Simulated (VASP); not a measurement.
# TiPd3 (Pm-3m) in VASP: notebook, part 2 of 2

VASP 6.6.1. Earlier steps stand in the parts before.

### Step 4. Relaxation of the atoms, r2SCAN

This run uses another cell than the first one, of 15.37 Å³/atom.

POSCAR reads:

```
TiPd3
1.0
    3.9466482800      0.0000000000      0.0000000000
    0.0000000000      3.9466482800      0.0000000000
    0.0000000000      0.0000000000      3.9466482800
Ti Pd
1 3
Direct
    0.0000000000      0.0000000000      0.0000000000
    0.0000000000      0.5000000000      0.5000000000
    0.5000000000      0.0000000000      0.5000000000
    0.5000000000      0.5000000000      0.0000000000
```

INCAR.step1 reads:

```
  PREC = Accurate
  ENCUT = 520
  ISMEAR = -1
  SIGMA = 0.1
  LREAL = False
  LASPH = True
  NELM = 60
  GGA = PE
  ALGO = Normal
  EDIFF = 1E-4
  LWAVE = True
  LCHARG = False
```

INCAR.step2 reads:

```
  PREC = Accurate
  ENCUT = 520
  EDIFF = 1E-6
  ISMEAR = -1
  SIGMA = 0.1
  LREAL = False
  LASPH = True
  NELM = 60
  ALGO = Normal
  ISIF = 2
  LWAVE = False
  LCHARG = False
  METAGGA = R2SCAN
  LMIXTAU = True
  IBRION = 2
  NSW = 50
  EDIFFG = -0.01
  ISTART = 1
```

KPOINTS reads:

```
regular mesh
0
Gamma
  9 9 9
```

Potentials or basis: VASP PAW PBE potentials, release 64 (Ti_sv, Pd).

Started as:

```console
cat potpaw_PBE.64/Ti_sv/POTCAR potpaw_PBE.64/Pd/POTCAR > POTCAR
cp INCAR.step1 INCAR
mpirun -np 1 vasp_std > vasp.out
cp INCAR.step2 INCAR
mpirun -np 1 vasp_std > vasp.out
```

OUTCAR:

```text
PREC = Accurate
   ENCUT = 520
   EDIFF = 1E-6
   ISMEAR = -1
   LREAL = False
   LASPH = True
   NELM = 60
   ISIF = 2
   METAGGA = R2SCAN
   IBRION = 2
   NSW = 50
   EDIFFG = -0.01
   ISTART = 1

 ion  position               nearest neighbor table
   1  0.000  0.000  0.000-   2 2.79   3 2.79   4 2.79   2 2.79   3 2.79   2 2.79   4 2.79   2 2.79
                             3 2.79   4 2.79   3 2.79   4 2.79
   2  0.000  0.500  0.500-   1 2.79   3 2.79   4 2.79   1 2.79   4 2.79   1 2.79   3 2.79   1 2.79
                             3 2.79   4 2.79   4 2.79   3 2.79
   3  0.500  0.000  0.500-   1 2.79   2 2.79   4 2.79   1 2.79   4 2.79   2 2.79   4 2.79   4 2.79
                             1 2.79   2 2.79   1 2.79   2 2.79
   4  0.500  0.500  0.000-   1 2.79   2 2.79   3 2.79   2 2.79   3 2.79   1 2.79   3 2.79   3 2.79
                             1 2.79   2 2.79   2 2.79   1 2.79

  LATTYP: Found a simple cubic cell.
 ALAT       =     3.9466482800

  Lattice vectors:

 A1 = (   3.9466482800,   0.0000000000,   0.0000000000)
 A2 = (   0.0000000000,   3.9466482800,   0.0000000000)
 A3 = (   0.0000000000,   0.0000000000,   3.9466482800)

Analysis of symmetry for initial positions (statically):
=====================================================================
 Subroutine PRICEL returns:
 Original cell was already a primitive cell.

 Routine SETGRP: Setting up the symmetry group for a
 simple cubic supercell.

 Subroutine GETGRP returns: Found 48 space group operations
 (whereof 48 operations were pure point group operations)
 out of a pool of 48 trial point group operations.

The static configuration has the point symmetry O_h .

Analysis of symmetry for dynamics (positions and initial velocities):
=====================================================================
 Subroutine PRICEL returns:
 Original cell was already a primitive cell.

 Routine SETGRP: Setting up the symmetry group for a
 simple cubic supercell.

 Subroutine GETGRP returns: Found 48 space group operations
 (whereof 48 operations were pure point group operations)
 out of a pool of 48 trial point group operations.

The dynamic configuration has the point symmetry O_h .

 Subroutine INISYM returns: Found 48 space group operations
 (whereof 48 operations are pure point group operations),
 and found     1 'primitive' translations

----------------------------------------------------------------------------------------

                                     Primitive cell

  volume of cell :      61.4731

  direct lattice vectors                    reciprocal lattice vectors
     3.946648280  0.000000000  0.000000000     0.253379559  0.000000000  0.000000000
     0.000000000  3.946648280  0.000000000     0.000000000  0.253379559  0.000000000
     0.000000000  0.000000000  3.946648280     0.000000000  0.000000000  0.253379559

  length of vectors
     3.946648280  3.946648280  3.946648280     0.253379559  0.253379559  0.253379559

  position of ions in fractional coordinates (direct lattice)
     0.000000000  0.000000000  0.000000000
     0.000000000  0.500000000  0.500000000
     0.500000000  0.000000000  0.500000000
     0.500000000  0.500000000  0.000000000

  ion indices of the primitive-cell ions
   primitive index   ion index
                 1           1
                 2           2
[... 32 lines left out ...]
  0.111111  0.000000  0.000000      6.000000
  0.222222  0.000000  0.000000      6.000000
  0.333333  0.000000  0.000000      6.000000
  0.444444  0.000000  0.000000      6.000000
  0.111111  0.111111  0.000000     12.000000
[... 16 lines left out ...]
  0.333333  0.333333  0.111111     24.000000
  0.444444  0.333333  0.111111     48.000000
 [... further k-points ...]
   k-points           NKPTS =     35   k-points in BZ     NKDIM =     35   number of bands    NBANDS=     25
   number of dos      NEDOS =    301   number of ions     NIONS =      4
   total plane-waves  NPLWV =  27000
   dimension x,y,z NGX =    30 NGY =   30 NGZ =   30
   dimension x,y,z NGXF=    60 NGYF=   60 NGZF=   60
   ions per type =               1   3
   NGX,Y,Z   is equivalent  to a cutoff of  12.64, 12.64, 12.64 a.u.
   NGXF,Y,Z  is equivalent  to a cutoff of  25.27, 25.27, 25.27 a.u.
 SYSTEM =  unknown system
   PREC   = accura    normal or accurate (medium, high low for compatibility)
   ISTART =      1    job   : 0-new  1-cont  2-samecut
   ICHARG =      0    charge: 1-file 2-atom 10-const
   ISPIN  =      1    spin polarized calculation?
   LNONCOLLINEAR =      F non collinear calculations
   LSORBIT =      F    spin-orbit coupling
   LASPH  =      T    aspherical Exc in radial PAW
   ENCUT  =  520.0 eV  38.22 Ry    6.18 a.u.   7.34  7.34  7.34*2*pi/ulx,y,z
   NELM   =     60;   NELMIN=  2; NELMDL=  0     # of ELM steps
   EDIFF  = 0.1E-05   stopping-criterion for ELM
   LREAL  =      F    real-space projection
   EDIFFG = -.1E-01   stopping-criterion for IOM
   NSW    =     50    number of steps for IOM
   IBRION =      2    ionic relax: 0-MD 1-quasi-New 2-CG
   NFREE  =      1    steps in history (QN), initial steepest desc. (CG)
   ISIF   =      2    stress and relaxation
   ISYM   =      2    0-nonsym 1-usesym 2-fastsym
   POTIM  = 0.5000    time-step for ionic-motion
   TEBEG  =    0.0;   TEEND  =   0.0 temperature during run
   PSTRESS=    0.0 pullay stress
   NELECT =      42.0000    total number of electrons
   NUPDOWN=      -1.0000    fix difference up-down
   EMIN   =  10.00;   EMAX   =-10.00  energy-range for DOS
   EFERMI =   0.00;   METHOD = LEGACY
   ISMEAR =    -1;   SIGMA  =   0.10  broadening in eV -4-tet -1-fermi 0-gaus
   EFERMI_NEDOS =   21; number of points for ismear=-14 and -15
   IALGO  =     38    algorithm
   IMIX   =      4    mixing-type and parameters
     AMIX     =   0.40;   BMIX     =  1.00
     AMIX_MAG =   1.60;   BMIX_MAG =  1.00
  volume/ion in A,a.u.               =      15.37       103.71
  Fermi-wavevector in a.u.,A,eV,Ry     =   1.441881  2.724761 28.286806  2.079022
  Thomas-Fermi vector in A             =   2.560464
   LORBIT       =      0    0 simple, 1 ext, 2 COOP (PROOUT), +10 PAW based schemes
   METAGGA = R2SCAN    functional components
   LHFCALC =     F    Hartree Fock is set to
   AEXX    =    0.0000 exact exchange contribution
   IVDW    =     0    specifies the selected vdW correction
   LEPSILON=     F    determine dielectric tensor
   LRPA    =     F    only Hartree local field effects (RPA)
 conjugate gradient relaxation of ions
 non-spin polarized calculation
  energy-cutoff  :      520.00
  volume of cell :       61.47
 maximum number of plane-waves:      1675
 NGX is ok and might be reduce to    30
   NGX = 15   NGY = 15   NGZ = 15

 number of electron      42.0000004 magnetization

 Free energy of the ion-electron system (eV)
  ---------------------------------------------------
  ext. energy  EPLUGINS =         0.00000000
  ---------------------------------------------------
  free energy    TOTEN  =       -84.42385400 eV

  energy without entropy =      -84.37223700  energy(sigma->0) =      -84.39804550

 E-fermi :  10.0266     XC(G=0): -13.7592

 val. band max:        9.9373817119   @ k =   0.2222   0.1111   0.0000
 cond. band min:      10.0391822747   @ k =   0.4444   0.0000   0.0000
 fundamental gap:      0.1018005629
 Fermi energy:        10.0265791431

 k-point     1 :       0.0000    0.0000    0.0000
  band No.  band energies     occupation
      1     -50.5980      2.00000
      2     -25.7524      2.00000
      3     -25.7524      2.00000
      4     -25.7524      2.00000
      5       2.1585      2.00000
      6       4.0405      2.00000
[... 661 lines left out ...]
     24      10.7451      0.00151
     25      10.8516      0.00052

 [... further k-points ...]

------------------------ aborting loop because EDIFF is reached ----------------------------------------

  FORCE on cell =-STRESS in cart. coord.  units (eV):
  Direction    XX          YY          ZZ          XY          YZ          ZX
  --------------------------------------------------------------------------------------
  -------------------------------------------------------------------------------------
  Total       -2.5348176     -2.5348176     -2.5348176      0.0000000      0.0000000      0.0000000
  in kB      -66.0650894    -66.0650894    -66.0650894      0.0000000      0.0000000      0.0000000
  external PRESSURE =     -66.0650894 kB  Pullay stress =       0.0000000 kB

 VOLUME and BASIS-vectors are now :
 -----------------------------------------------------------------------------
  energy-cutoff  :      520.00
  volume of cell :       61.47
      direct lattice vectors                 reciprocal lattice vectors
     3.946648280  0.000000000  0.000000000     0.253379559  0.000000000  0.000000000
     0.000000000  3.946648280  0.000000000     0.000000000  0.253379559  0.000000000
     0.000000000  0.000000000  3.946648280     0.000000000  0.000000000  0.253379559

 POSITION                                       TOTAL-FORCE (eV/Angst)
 -----------------------------------------------------------------------------------
      0.00000      0.00000      0.00000         0.000000      0.000000      0.000000
      0.00000      1.97332      1.97332         0.000000      0.000000      0.000000
      1.97332      0.00000      1.97332         0.000000      0.000000      0.000000
      1.97332      1.97332      0.00000         0.000000      0.000000      0.000000
 -----------------------------------------------------------------------------------
    total drift:                                0.000000      0.000000     -0.000000

  FREE ENERGIE OF THE ION-ELECTRON SYSTEM (eV)
  ---------------------------------------------------
  free  energy   TOTEN  =       -84.4238540004 eV

  energy  without entropy=      -84.3722369969  energy(sigma->0) =      -84.39804550

 reached required accuracy - stopping structural energy minimisation
```

Run time: 7.1 min. Hardware: 1 thread of Oxide Virtual Turin-like, shared host; peak memory 0.17 GiB.

Results:

```
Free energy             : -84.4239 eV
Pressure after relaxing : -6.6 GPa
Band gap on the k mesh  : zero (bands 21 and 22 overlap by 1.20 eV)
```

Final structure:
```
CELL_PARAMETERS angstrom
3.94665 0.00000 0.00000
0.00000 3.94665 0.00000
0.00000 0.00000 3.94665
ATOMIC_POSITIONS crystal
Ti 0.00000 0.00000 0.00000
Pd 0.00000 0.50000 0.50000
Pd 0.50000 0.00000 0.50000
Pd 0.50000 0.50000 0.00000
```

Levels at points of the mesh, in eV from the Fermi level:
| k point | band 17 | band 18 | band 19 | band 20 | band 21 | band 22 | band 23 | band 24 | band 25 |
| --- | --- | --- | --- | --- | --- | --- | --- | --- | --- |
| (0.00, 0.00, 0.00) | -1.10 | -0.61 | -0.61 | -0.61 | 1.21 | 1.21 | 1.74 | 1.74 | 1.74 |

Caveat: the relaxation stopped at its first step, so nothing moved; the PAW data sets were made with another functional, which shifts forces and pressure a little.

### Step 5. Overview

| cell | gap on the mesh (eV) | pressure (GPa) |
| --- | --- | --- |
| atoms relaxed from a = 3.972 Å, 4 atoms | none | -9.6 |
| atoms relaxed from a = 3.921 Å, 4 atoms | none | -3.3 |
| atoms relaxed from a = 3.947 Å, 4 atoms | none | -6.6 |

Alike in all rows: task relaxation of the atoms; level r2SCAN; potentials or basis VASP PAW PBE potentials, release 64 (Ti_sv, Pd); no spin polarisation; k mesh 9 × 9 × 9; cutoff (eV) 520; smearing fermi-dirac 0.1 eV.

Caveats: the relaxation stopped at its first step, so nothing moved; the PAW data sets were made with another functional, which shifts forces and pressure a little.

Absolute energies hang on the potentials; compare differences alone.
